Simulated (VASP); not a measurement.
# CrB2 (P6/mmm) in VASP: single point with PBEsol

Aim: the single point of CrB2 with PBEsol.

Everything below comes from runs of VASP 6.6.1. Logs are shortened: lines on timing, memory, paths and dates and some standing lists are left out, and cuts for length are marked.

## Step 1: The cell of the first run

The structure is hexagonal, space group P6/mmm (No. 191). The conventional cell has a = 2.955 Å, b = 2.955 Å, c = 2.930 Å, α = 90.00°, β = 90.00°, γ = 120.00°. Within 3.0 Å of Cr (site symmetry 6/mmm) lie 12 B at 2.25 Å and 8 Cr at 2.93 to 2.95 Å. B (site symmetry -6m2) has 3 B at 1.71 Å and 6 Cr at 2.25 Å within 2.3 Å.

## Step 2: Single point, PBEsol, collinear spin, ferromagnetic start

File INCAR:

```
SYSTEM = CrB2
ALGO = Normal ; EDIFF = 1E-6
ENCUT = 520 ; GGA = PS
ISIF = 2 ; ISMEAR = 0
ISPIN = 2 ; LASPH = .TRUE.
LCHARG = .FALSE. ; LMAXMIX = 4
LORBIT = 11 ; LREAL = .FALSE.
LWAVE = .FALSE. ; MAGMOM = 2 0 0
NBANDS = 20 ; NELM = 150
PREC = Accurate ; SIGMA = 0.05
```

File KPOINTS:

```
k-points
0
G
  14 14 12
  0 0 0
```

File POSCAR:

```
CrB2
1.0
    2.9547779877      0.0000000000      0.0000000000
   -1.4773889939      2.5589127998      0.0000000000
    0.0000000000      0.0000000000      2.9300078401
Cr B
1 2
Direct
    0.0000000000      0.0000000000      0.0000000000
    0.3333333333      0.6666666667      0.5000000000
    0.6666666667      0.3333333333      0.5000000000
```

Potentials or basis: VASP PAW PBE potentials, release 64 (Cr_pv, B).

Run with:

```
$ cat potpaw_PBE.64/Cr_pv/POTCAR potpaw_PBE.64/B/POTCAR > POTCAR
$ mpirun -np 1 vasp_std > vasp.out
```

OUTCAR:

```text
SYSTEM = CrB2
   EDIFF = 1E-6
   ENCUT = 520
   GGA = PS
   ISIF = 2
   ISMEAR = 0
   ISPIN = 2
   LASPH = .TRUE.
   LORBIT = 11
   LREAL = .FALSE.
   NELM = 150
   PREC = Accurate

 ion  position               nearest neighbor table
   1  0.000  0.000  0.000-   2 2.25   3 2.25   2 2.25   3 2.25   2 2.25   2 2.25   3 2.25   3 2.25
                             3 2.25   3 2.25   2 2.25   2 2.25
   2  0.333  0.667  0.500-   3 1.71   3 1.71   3 1.71   1 2.25   1 2.25   1 2.25   1 2.25   1 2.25
                             1 2.25
   3  0.667  0.333  0.500-   2 1.71   2 1.71   2 1.71   1 2.25   1 2.25   1 2.25   1 2.25   1 2.25
                             1 2.25

  LATTYP: Found a hexagonal cell.
 ALAT       =     2.9547779877
 C/A-ratio  =     0.9916169175

  Lattice vectors:

 A1 = (   2.9547779877,   0.0000000000,   0.0000000000)
 A2 = (  -1.4773889939,   2.5589127998,   0.0000000000)
 A3 = (   0.0000000000,   0.0000000000,   2.9300078401)

Analysis of symmetry for initial positions (statically):
=====================================================================
 Subroutine PRICEL returns:
 Original cell was already a primitive cell.

 Routine SETGRP: Setting up the symmetry group for a
 hexagonal supercell.

 Subroutine GETGRP returns: Found 24 space group operations
 (whereof 24 operations were pure point group operations)
 out of a pool of 24 trial point group operations.

The static configuration has the point symmetry D_6h.

Analysis of symmetry for dynamics (positions and initial velocities):
=====================================================================
 Subroutine PRICEL returns:
 Original cell was already a primitive cell.

 Routine SETGRP: Setting up the symmetry group for a
 hexagonal supercell.

 Subroutine GETGRP returns: Found 24 space group operations
 (whereof 24 operations were pure point group operations)
 out of a pool of 24 trial point group operations.

The dynamic configuration has the point symmetry D_6h.

Analysis of structural, dynamic, and magnetic symmetry:
=====================================================================
 Subroutine PRICEL returns:
 Original cell was already a primitive cell.

 Routine SETGRP: Setting up the symmetry group for a
 hexagonal supercell.

 Subroutine GETGRP returns: Found 24 space group operations
 (whereof 24 operations were pure point group operations)
 out of a pool of 24 trial point group operations.

The overall configuration has the point symmetry D_6h.

 Subroutine INISYM returns: Found 24 space group operations
[... 124 lines left out ...]
   GGA     = PS    functional components
   LHFCALC =     F    Hartree Fock is set to
   AEXX    =    0.0000 exact exchange contribution
   IVDW    =     0    specifies the selected vdW correction
   LEPSILON=     F    determine dielectric tensor
   LRPA    =     F    only Hartree local field effects (RPA)
 spin polarized calculation
 Gauss-broadening in eV      SIGMA  =   0.05
  energy-cutoff  :      520.00
  volume of cell :       22.15
 maximum number of plane-waves:       617
 NGX is ok and might be reduce to    24
   NGX = 11   NGY = 11   NGZ = 11

 number of electron      17.9999995 magnetization       0.6470789

 Free energy of the ion-electron system (eV)
  ---------------------------------------------------
  ext. energy  EPLUGINS =         0.00000000
  ---------------------------------------------------
  free energy    TOTEN  =       -25.44620702 eV

  energy without entropy =      -25.44252620  energy(sigma->0) =      -25.44436661

 E-fermi :  11.1624     XC(G=0): -13.6103

 val. band max:       11.1615906624   @ k =   0.3571   0.0000   0.4167
 cond. band min:      11.1675704919   @ k =   0.2143   0.1429   0.4167
 fundamental gap:      0.0059798295
 Fermi energy:        11.1623940013

 spin component 1

 k-point     1 :       0.0000    0.0000    0.0000
  band No.  band energies     occupation
      1     -32.6868      1.00000
      2     -32.5180      1.00000
      3     -32.5180      1.00000
      4      -4.1251      1.00000
      5       6.7602      1.00000
      6       6.7602      1.00000
[... 541 lines left out ...]
     19      25.9178      0.00000
     20      26.0570      0.00000

 [... further k-points ...]

 spin component 2

 k-point     1 :       0.0000    0.0000    0.0000
  band No.  band energies     occupation
      1     -31.9666      1.00000
      2     -31.8937      1.00000
      3     -31.8937      1.00000
      4      -4.0708      1.00000
      5       6.9919      1.00000
      6       6.9919      1.00000
[... 541 lines left out ...]
     19      25.9862      0.00000
     20      26.1576      0.00000

 [... further k-points ...]

------------------------ aborting loop because EDIFF is reached ----------------------------------------

  FORCE on cell =-STRESS in cart. coord.  units (eV):
  Direction    XX          YY          ZZ          XY          YZ          ZX
  --------------------------------------------------------------------------------------
  -------------------------------------------------------------------------------------
  Total        0.0487450      0.0487450      0.0081444     -0.0000000      0.0000000     -0.0000000
  in kB        3.5252651      3.5252651      0.5890040     -0.0000000      0.0000000     -0.0000000
  external PRESSURE =       2.5465114 kB  Pullay stress =       0.0000000 kB

 VOLUME and BASIS-vectors are now :
 -----------------------------------------------------------------------------
  energy-cutoff  :      520.00
  volume of cell :       22.15
      direct lattice vectors                 reciprocal lattice vectors
     2.954777988  0.000000000  0.000000000     0.338434902  0.195395482  0.000000000
    -1.477388994  2.558912800  0.000000000     0.000000000  0.390790964  0.000000000
     0.000000000  0.000000000  2.930007840     0.000000000  0.000000000  0.341296015

 POSITION                                       TOTAL-FORCE (eV/Angst)
 -----------------------------------------------------------------------------------
      0.00000      0.00000      0.00000         0.000000      0.000000      0.000000
     -0.00000      1.70594      1.46500        -0.000000     -0.000000      0.000000
      1.47739      0.85297      1.46500         0.000000      0.000000     -0.000000
 -----------------------------------------------------------------------------------
    total drift:                               -0.000000      0.000000      0.000000

  FREE ENERGIE OF THE ION-ELECTRON SYSTEM (eV)
  ---------------------------------------------------
  free  energy   TOTEN  =       -25.4462070211 eV

  energy  without entropy=      -25.4425262028  energy(sigma->0) =      -25.44436661

 total charge

# of ion       s       p       d       tot
------------------------------------------
    1        0.290   6.393   4.459  11.142
    2        0.690   1.370   0.000   2.060
    3        0.690   1.370   0.000   2.060
--------------------------------------------------
tot          1.670   9.133   4.459  15.262

 magnetization (x)

# of ion       s       p       d       tot
------------------------------------------
    1        0.004   0.005   0.624   0.633
    2       -0.001  -0.000   0.000  -0.001
    3       -0.001  -0.000   0.000  -0.001
--------------------------------------------------
tot          0.002   0.005   0.624   0.631
```

OSZICAR:

```text
N       E                     dE             d eps       ncg     rms          rms(c)
DAV:   1     0.129553395323E+03    0.12955E+03   -0.91167E+03 13488   0.985E+02
DAV:   2    -0.264742897813E+02   -0.15603E+03   -0.14760E+03 14104   0.291E+02
DAV:   3    -0.313204482572E+02   -0.48462E+01   -0.47729E+01 15392   0.548E+01
[... 10 lines left out ...]
DAV:  14    -0.254462010752E+02   -0.19208E-03   -0.28695E-04 15176   0.130E-01    0.934E-02
DAV:  15    -0.254461926044E+02    0.84709E-05   -0.86638E-05 15940   0.626E-02    0.605E-02
DAV:  16    -0.254461889104E+02    0.36940E-05   -0.14124E-04 14888   0.105E-01    0.354E-02
DAV:  17    -0.254462035402E+02   -0.14630E-04   -0.14732E-05 14292   0.338E-02    0.175E-02
DAV:  18    -0.254462071915E+02   -0.36513E-05   -0.64637E-06 14136   0.228E-02    0.591E-03
DAV:  19    -0.254462070211E+02    0.17039E-06   -0.12117E-06  8512   0.893E-03
   1 F= -.25446207E+02 E0= -.25444367E+02  d E =-.368082E-02  mag=     0.6482
```

Run time: 86 s. Hardware: 1 thread of Intel Xeon Platinum 8488C (Sapphire Rapids), shared host; peak memory 0.23 GiB.

Results:

| Property | Result |
| --- | --- |
| Free energy | -25.4462 eV |
| Pressure | 0.3 GPa |
| Net moment | 0.65 μB per cell |
| Site moments | Cr +0.63; B -0.00 μB |
| Valence electrons inside the program's atomic spheres | Cr 11.14; B 2.06 |

Stress tensor (GPa, compression positive):
```
0.35 0.00 0.00
0.00 0.35 0.00
0.00 0.00 0.06
```

Levels at points of the mesh, in eV from the Fermi level:
Spin up:
```tsv
k point	band 5	band 6	band 7	band 8	band 9	band 10	band 11	band 12	band 13	band 14
(0.00, 0.00, 0.00)	-4.40	-4.40	-3.89	-2.46	-0.43	-0.43	2.43	2.43	4.87	4.87
(0.50, 0.00, 0.00)	-10.77	-4.51	-4.10	-4.10	-0.81	-0.03	0.50	3.68	6.09	6.51
(0.00, 0.00, 0.50)	-9.49	-2.45	-2.45	-1.75	-1.75	-1.26	-1.26	-0.12	6.06	6.52
(0.50, 0.00, 0.50)	-8.69	-6.17	-5.48	-4.87	0.12	0.16	2.64	2.89	3.56	5.31
```
Spin down:
```csv
k point,band 5,band 6,band 7,band 8,band 9,band 10,band 11,band 12,band 13,band 14
"(0.00, 0.00, 0.00)",-4.17,-4.17,-3.22,-2.43,-0.03,-0.03,2.80,2.80,4.92,4.92
"(0.50, 0.00, 0.00)",-10.74,-4.49,-3.90,-3.59,-0.42,0.57,1.27,3.70,6.31,7.44
"(0.00, 0.00, 0.50)",-9.39,-2.14,-2.14,-1.26,-1.26,-1.22,-1.22,0.81,6.06,7.45
"(0.50, 0.00, 0.50)",-8.64,-6.06,-5.23,-4.82,0.79,1.11,3.01,3.19,4.00,5.38
```

Caveat: the PAW data sets were made with another functional, which shifts forces and pressure a little; a cell with one magnetic atom can't hold antiferromagnetic order, which such compounds often take.
